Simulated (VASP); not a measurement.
# MgNiH (P4/mmm) in VASP: a series of runs

MgNiH is run at these levels: PBEsol; tasks: single point.

Everything below comes from runs of VASP 6.6.1. Logs are shortened: lines on timing, memory, paths and dates and some standing lists are left out, and cuts for length are marked.

## 1. The cell of the first run

Symmetry: P4/mmm, No. 123, tetragonal system. The conventional cell has a = 2.699 Å, b = 2.699 Å, c = 3.106 Å, α = 90.00°, β = 90.00°, γ = 90.00°. Within 2.5 Å of Mg (site symmetry 4/mmm) lie 4 H at 1.91 Å and 8 Ni at 2.46 Å. Within 2.1 Å of Ni (site symmetry 4/mmm) lie 2 H at 1.55 Å. H (site symmetry 4/mmm) has 2 Ni at 1.55 Å and 4 Mg at 1.91 Å within 2.1 Å.

## 2. Single point, PBEsol

INCAR reads:

```
SYSTEM = MgNiH
  PREC = Accurate
  ENCUT = 520
  EDIFF = 1E-6
  ISMEAR = 0
  SIGMA = 0.1
  LREAL = .FALSE.
  LASPH = .TRUE.
  NELM = 60
  ALGO = Normal
  ISIF = 2
  LWAVE = .FALSE.
  LCHARG = .FALSE.
  GGA = PS
  NBANDS = 14
```

KPOINTS reads:

```
regular mesh
0
G
  16 16 14
  0 0 0
```

POSCAR reads:

```
MgNiH
1.0
    2.6990527124      0.0000000000      0.0000000000
    0.0000000000      2.6990527124      0.0000000000
    0.0000000000      0.0000000000      3.1058210211
Mg Ni H
1 1 1
Direct
    0.0000000000      0.0000000000      0.0000000000
    0.5000000000      0.5000000000      0.5000000000
    0.5000000000      0.5000000000      0.0000000000
```

Potentials or basis: VASP PAW PBE potentials, release 64 (Mg, Ni, H).

Started as:

```sh
$ cat potpaw_PBE.64/Mg/POTCAR potpaw_PBE.64/Ni/POTCAR potpaw_PBE.64/H/POTCAR > POTCAR
$ mpirun -np 1 vasp_std > vasp.out
```

OUTCAR:

```text
SYSTEM = MgNiH
   PREC = Accurate
   ENCUT = 520
   EDIFF = 1E-6
   ISMEAR = 0
   LREAL = .FALSE.
   LASPH = .TRUE.
   NELM = 60
   ISIF = 2
   GGA = PS

 ion  position               nearest neighbor table
   1  0.000  0.000  0.000-   3 1.91   3 1.91   3 1.91   3 1.91   2 2.46   2 2.46   2 2.46   2 2.46
                             2 2.46   2 2.46   2 2.46   2 2.46
   2  0.500  0.500  0.500-   3 1.55   3 1.55   1 2.46   1 2.46   1 2.46   1 2.46   1 2.46   1 2.46
                             1 2.46   1 2.46
   3  0.500  0.500  0.000-   2 1.55   2 1.55   1 1.91   1 1.91   1 1.91   1 1.91

  LATTYP: Found a simple tetragonal cell.
 ALAT       =     2.6990527124
 C/A-ratio  =     1.1507078046

  Lattice vectors:

 A1 = (   2.6990527124,   0.0000000000,   0.0000000000)
 A2 = (   0.0000000000,   2.6990527124,   0.0000000000)
 A3 = (   0.0000000000,   0.0000000000,   3.1058210211)

Analysis of symmetry for initial positions (statically):
=====================================================================
 Subroutine PRICEL returns:
 Original cell was already a primitive cell.

 Routine SETGRP: Setting up the symmetry group for a
 simple tetragonal supercell.

 Subroutine GETGRP returns: Found 16 space group operations
 (whereof 16 operations were pure point group operations)
 out of a pool of 16 trial point group operations.

The static configuration has the point symmetry D_4h.

Analysis of symmetry for dynamics (positions and initial velocities):
=====================================================================
 Subroutine PRICEL returns:
 Original cell was already a primitive cell.

 Routine SETGRP: Setting up the symmetry group for a
 simple tetragonal supercell.

 Subroutine GETGRP returns: Found 16 space group operations
 (whereof 16 operations were pure point group operations)
 out of a pool of 16 trial point group operations.

The dynamic configuration has the point symmetry D_4h.

 Subroutine INISYM returns: Found 16 space group operations
 (whereof 16 operations are pure point group operations),
 and found     1 'primitive' translations

----------------------------------------------------------------------------------------

                                     Primitive cell

  volume of cell :      22.6256

  direct lattice vectors                    reciprocal lattice vectors
     2.699052712  0.000000000  0.000000000     0.370500359  0.000000000  0.000000000
     0.000000000  2.699052712  0.000000000     0.000000000  0.370500359  0.000000000
     0.000000000  0.000000000  3.105821021     0.000000000  0.000000000  0.321976055

  length of vectors
     2.699052712  2.699052712  3.105821021     0.370500359  0.370500359  0.321976055

  position of ions in fractional coordinates (direct lattice)
     0.000000000  0.000000000  0.000000000
     0.500000000  0.500000000  0.500000000
     0.500000000  0.500000000  0.000000000

  ion indices of the primitive-cell ions
   primitive index   ion index
                 1           1
                 2           2
                 3           3

----------------------------------------------------------------------------------------

 KPOINTS: regular mesh

Automatic generation of k-mesh.
 Grid dimensions read from file:
 generate k-points for:   16   16   14

 Generating k-lattice:

  Cartesian coordinates                     Fractional coordinates (reciprocal lattice)
     0.023156272  0.000000000  0.000000000     0.062500000  0.000000000  0.000000000
     0.000000000  0.023156272  0.000000000     0.000000000  0.062500000  0.000000000
     0.000000000  0.000000000  0.022998290     0.000000000  0.000000000  0.071428571

  Length of vectors
     0.023156272  0.023156272  0.022998290

  Shift w.r.t. Gamma in fractional coordinates (k-lattice)
     0.000000000  0.000000000  0.000000000

 Subroutine IBZKPT returns following result:
 ===========================================

 Found    360 irreducible k-points:

 Following reciprocal coordinates:
            Coordinates               Weight
  0.000000  0.000000  0.000000      1.000000
  0.062500  0.000000  0.000000      4.000000
  0.125000  0.000000  0.000000      4.000000
  0.187500  0.000000  0.000000      4.000000
  0.250000  0.000000  0.000000      4.000000
  0.312500  0.000000  0.000000      4.000000
[... 16 lines left out ...]
  0.437500  0.125000  0.000000      8.000000
  0.500000  0.125000  0.000000      4.000000
 [... further k-points ...]
   k-points           NKPTS =    360   k-points in BZ     NKDIM =    360   number of bands    NBANDS=     14
   number of dos      NEDOS =    301   number of ions     NIONS =      3
   total plane-waves  NPLWV =   9600
   dimension x,y,z NGX =    20 NGY =   20 NGZ =   24
   dimension x,y,z NGXF=    40 NGYF=   40 NGZF=   48
   ions per type =               1   1   1
   NGX,Y,Z   is equivalent  to a cutoff of  12.32, 12.32, 12.85 a.u.
   NGXF,Y,Z  is equivalent  to a cutoff of  24.64, 24.64, 25.69 a.u.
 SYSTEM =  MgNiH
   PREC   = accura    normal or accurate (medium, high low for compatibility)
   ISTART =      0    job   : 0-new  1-cont  2-samecut
   ICHARG =      2    charge: 1-file 2-atom 10-const
   ISPIN  =      1    spin polarized calculation?
   LNONCOLLINEAR =      F non collinear calculations
   LSORBIT =      F    spin-orbit coupling
   LASPH  =      T    aspherical Exc in radial PAW
   ENCUT  =  520.0 eV  38.22 Ry    6.18 a.u.   5.02  5.02  5.77*2*pi/ulx,y,z
   NELM   =     60;   NELMIN=  2; NELMDL= -5     # of ELM steps
   EDIFF  = 0.1E-05   stopping-criterion for ELM
   LREAL  =      F    real-space projection
   EDIFFG = 0.1E-04   stopping-criterion for IOM
   NSW    =      0    number of steps for IOM
   IBRION =     -1    ionic relax: 0-MD 1-quasi-New 2-CG
   NFREE  =      0    steps in history (QN), initial steepest desc. (CG)
   ISIF   =      2    stress and relaxation
   ISYM   =      2    0-nonsym 1-usesym 2-fastsym
   POTIM  = 0.5000    time-step for ionic-motion
   TEBEG  =    0.0;   TEEND  =   0.0 temperature during run
   PSTRESS=    0.0 pullay stress
   NELECT =      13.0000    total number of electrons
   NUPDOWN=      -1.0000    fix difference up-down
   EMIN   =  10.00;   EMAX   =-10.00  energy-range for DOS
   EFERMI =   0.00;   METHOD = LEGACY
   ISMEAR =     0;   SIGMA  =   0.10  broadening in eV -4-tet -1-fermi 0-gaus
   EFERMI_NEDOS =   21; number of points for ismear=-14 and -15
   IALGO  =     38    algorithm
   IMIX   =      4    mixing-type and parameters
     AMIX     =   0.40;   BMIX     =  1.00
     AMIX_MAG =   1.60;   BMIX_MAG =  1.00
  volume/ion in A,a.u.               =       7.54        50.89
  Fermi-wavevector in a.u.,A,eV,Ry     =   1.360994  2.571906 25.202137  1.852305
  Thomas-Fermi vector in A             =   2.487608
   LORBIT       =      0    0 simple, 1 ext, 2 COOP (PROOUT), +10 PAW based schemes
   GGA     = PS    functional components
   LHFCALC =     F    Hartree Fock is set to
   AEXX    =    0.0000 exact exchange contribution
   IVDW    =     0    specifies the selected vdW correction
   LEPSILON=     F    determine dielectric tensor
   LRPA    =     F    only Hartree local field effects (RPA)
 non-spin polarized calculation
 Gauss-broadening in eV      SIGMA  =   0.10
  energy-cutoff  :      520.00
  volume of cell :       22.63
 maximum number of plane-waves:       624
   NGX = 11   NGY = 11   NGZ = 11

 number of electron      13.0000000 magnetization

 Free energy of the ion-electron system (eV)
  ---------------------------------------------------
  ext. energy  EPLUGINS =         0.00000000
  ---------------------------------------------------
  free energy    TOTEN  =       -10.87218668 eV

  energy without entropy =      -10.86843596  energy(sigma->0) =      -10.87031132

 E-fermi :   8.7631     XC(G=0): -12.5248

 val. band max:        8.7311665987   @ k =   0.5000   0.1875   0.4286
 cond. band min:       8.7663357650   @ k =   0.4375   0.2500   0.0000
 fundamental gap:      0.0351691663
 Fermi energy:         8.7630508022

 k-point     1 :       0.0000    0.0000    0.0000
  band No.  band energies     occupation
      1      -3.6758      2.00000
      2       3.5593      2.00000
      3       5.4090      2.00000
      4       6.8370      2.00000
      5       6.8370      2.00000
      6       7.4965      2.00000
      7      12.8579      0.00000
      8      14.4846      0.00000
      9      17.7736      0.00000
     10      17.7736      0.00000
     11      18.5899      0.00000
     12      24.2910      0.00000
     13      31.1430      0.00000
     14      31.4184      0.00000

 k-point     2 :       0.0625    0.0000    0.0000
  band No.  band energies     occupation
      1      -3.6077      2.00000
      2       3.5895      2.00000
      3       5.4253      2.00000
      4       6.7899      2.00000
      5       6.8415      2.00000
      6       7.4684      2.00000
      7      12.9600      0.00000
      8      14.3309      0.00000
      9      16.6727      0.00000
     10      17.8486      0.00000
     11      19.7228      0.00000
     12      24.4964      0.00000
     13      29.7599      0.00000
     14      29.9050      0.00000

 k-point     3 :       0.1250    0.0000    0.0000
  band No.  band energies     occupation
      1      -3.4075      2.00000
      2       3.6752      2.00000
      3       5.4687      2.00000
      4       6.6613      2.00000
      5       6.8542      2.00000
      6       7.3897      2.00000
      7      13.2522      0.00000
      8      13.6090      0.00000
      9      15.8184      0.00000
     10      18.0666      0.00000
     11      20.9236      0.00000
     12      24.8231      0.00000
     13      28.0171      0.00000
     14      28.6997      0.00000
[... 324 lines left out ...]
 k-point    23 :       0.4375    0.1250    0.0000
  band No.  band energies     occupation
      1      -1.1496      2.00000
      2       4.2987      2.00000
      3       5.4304      2.00000
      4       5.8998      2.00000
      5       6.7877      2.00000
      6       6.8565      2.00000
      7       8.6594      1.85749
      8      15.9882      0.00000
      9      16.4748      0.00000
     10      17.8247      0.00000
     11      20.8210      0.00000
     12      21.8093      0.00000
     13      23.9170      0.00000
     14      27.1444      0.00000

 k-point    24 :       0.5000    0.1250    0.0000
  band No.  band energies     occupation
      1      -1.0128      2.00000
      2       4.2967      2.00000
      3       5.3718      2.00000
      4       5.8689      2.00000
      5       6.7924      2.00000
      6       6.8613      2.00000
      7       8.4906      1.99988
      8      16.3447      0.00000
      9      16.6885      0.00000
     10      17.4438      0.00000
     11      20.9576      0.00000
     12      21.5005      0.00000
     13      23.5304      0.00000
     14      27.3972      0.00000

 [... further k-points ...]
[... 5 lines left out ...]
  --------------------------------------------------------------------------------------
  -------------------------------------------------------------------------------------
  Total        7.1506753      7.1506753      7.1353031      0.0000000     -0.0000000      0.0000000
  in kB      506.3589406    506.3589406    505.2703933      0.0000000     -0.0000000      0.0000000
  external PRESSURE =     505.9960915 kB  Pullay stress =       0.0000000 kB

 VOLUME and BASIS-vectors are now :
 -----------------------------------------------------------------------------
  energy-cutoff  :      520.00
  volume of cell :       22.63
      direct lattice vectors                 reciprocal lattice vectors
     2.699052712  0.000000000  0.000000000     0.370500359  0.000000000  0.000000000
     0.000000000  2.699052712  0.000000000     0.000000000  0.370500359  0.000000000
     0.000000000  0.000000000  3.105821021     0.000000000  0.000000000  0.321976055

 POSITION                                       TOTAL-FORCE (eV/Angst)
 -----------------------------------------------------------------------------------
      0.00000      0.00000      0.00000         0.000000      0.000000      0.000000
      1.34953      1.34953      1.55291         0.000000      0.000000      0.000000
      1.34953      1.34953      0.00000         0.000000      0.000000      0.000000
 -----------------------------------------------------------------------------------
    total drift:                               -0.000000      0.000000      0.000000

  FREE ENERGIE OF THE ION-ELECTRON SYSTEM (eV)
  ---------------------------------------------------
  free  energy   TOTEN  =       -10.8721866777 eV

  energy  without entropy=      -10.8684359632  energy(sigma->0) =      -10.87031132
```

It took 93 s on 1 thread of Intel Xeon Platinum 8375C at 2.90GHz (Ice Lake), shared host; peak memory 0.24 GiB.

What came out:

| Item | Value |
| --- | --- |
| Free energy | -10.8722 eV |
| Pressure | 50.6 GPa |
| Band gap on the k mesh | zero (an odd number of electrons leaves a band half filled) |

Caveat: the PAW data sets were made with another functional, which shifts forces and pressure a little. Spin polarisation is off, so any magnetic state and its effect on volume and gap are missing.

## 3. Single point, PBEsol

This run uses another cell than the first one, of 9.69 Å³/atom.

INCAR reads:

```
SYSTEM = MgNiH
PREC = Accurate ; ENCUT = 520
EDIFF = 1E-6 ; ISMEAR = 0
SIGMA = 0.1 ; LREAL = .FALSE.
LASPH = .TRUE. ; NELM = 100
ALGO = Normal ; ISIF = 2
LWAVE = .FALSE. ; LCHARG = .TRUE.
GGA = PS ; LELF = .TRUE.
LVHAR = .TRUE. ; NBANDS = 14
```

KPOINTS reads:

```
Automatic mesh
0
G
  14 14 14
  0 0 0
```

POSCAR reads:

```
MgNiH
1.0
    3.0126332127      0.0000000000      0.0000000000
    0.0000000000      3.0126332127      0.0000000000
    0.0000000000      0.0000000000      3.2019947473
Mg Ni H
1 1 1
Direct
    0.0000000000      0.0000000000      0.0000000000
    0.5000000000      0.5000000000      0.5000000000
    0.5000000000      0.5000000000      0.0000000000
```

Potentials or basis: VASP PAW PBE potentials, release 64 (Mg, Ni, H).

Started as:

```sh
$ cat potpaw_PBE.64/Mg/POTCAR potpaw_PBE.64/Ni/POTCAR potpaw_PBE.64/H/POTCAR > POTCAR
$ mpirun -np 1 vasp_std > vasp.out
```

Wall time 89 s (1 thread of Intel Xeon Platinum 8375C at 2.90GHz (Ice Lake), shared host); peak memory 0.26 GiB.

The run converged. Its results:

| Property | Result |
| --- | --- |
| Free energy | -11.7898 eV |
| Pressure | 4.0 GPa |
| Band gap on the k mesh | zero (an odd number of electrons leaves a band half filled) |

Stress tensor (GPa, compression positive):
```
3.97 0.00 0.00
0.00 3.97 0.00
0.00 0.00 4.17
```

Levels at points of the mesh, in eV from the Fermi level:
| k point | band 3 | band 4 | band 5 | band 6 | band 7 | band 8 | band 9 | band 10 | band 11 | band 12 |
| --- | --- | --- | --- | --- | --- | --- | --- | --- | --- | --- |
| (0.00, 0.00, 0.00) | -2.36 | -1.49 | -1.49 | -1.05 | 4.90 | 5.46 | 6.73 | 6.73 | 8.53 | 11.93 |
| (0.50, 0.00, 0.00) | -2.78 | -2.03 | -1.49 | -1.43 | -0.45 | 7.77 | 8.58 | 8.62 | 9.27 | 11.44 |
| (0.50, 0.50, 0.00) | -1.94 | -1.94 | -1.03 | -1.03 | -0.71 | 0.37 | 4.29 | 12.03 | 13.49 | 13.49 |
| (0.00, 0.00, 0.50) | -2.11 | -1.92 | -1.92 | -1.58 | -1.01 | 7.63 | 8.95 | 10.23 | 10.23 | 11.50 |
| (0.50, 0.00, 0.50) | -2.59 | -1.84 | -1.55 | -1.44 | -0.82 | 0.85 | 3.21 | 9.85 | 13.38 | 14.90 |
| (0.50, 0.50, 0.50) | -3.11 | -2.61 | -1.59 | -0.70 | 2.58 | 2.58 | 4.85 | 4.85 | 5.33 | 6.10 |

Caveat: the PAW data sets were made with another functional, which shifts forces and pressure a little. Spin polarisation is off, so any magnetic state and its effect on volume and gap are missing.
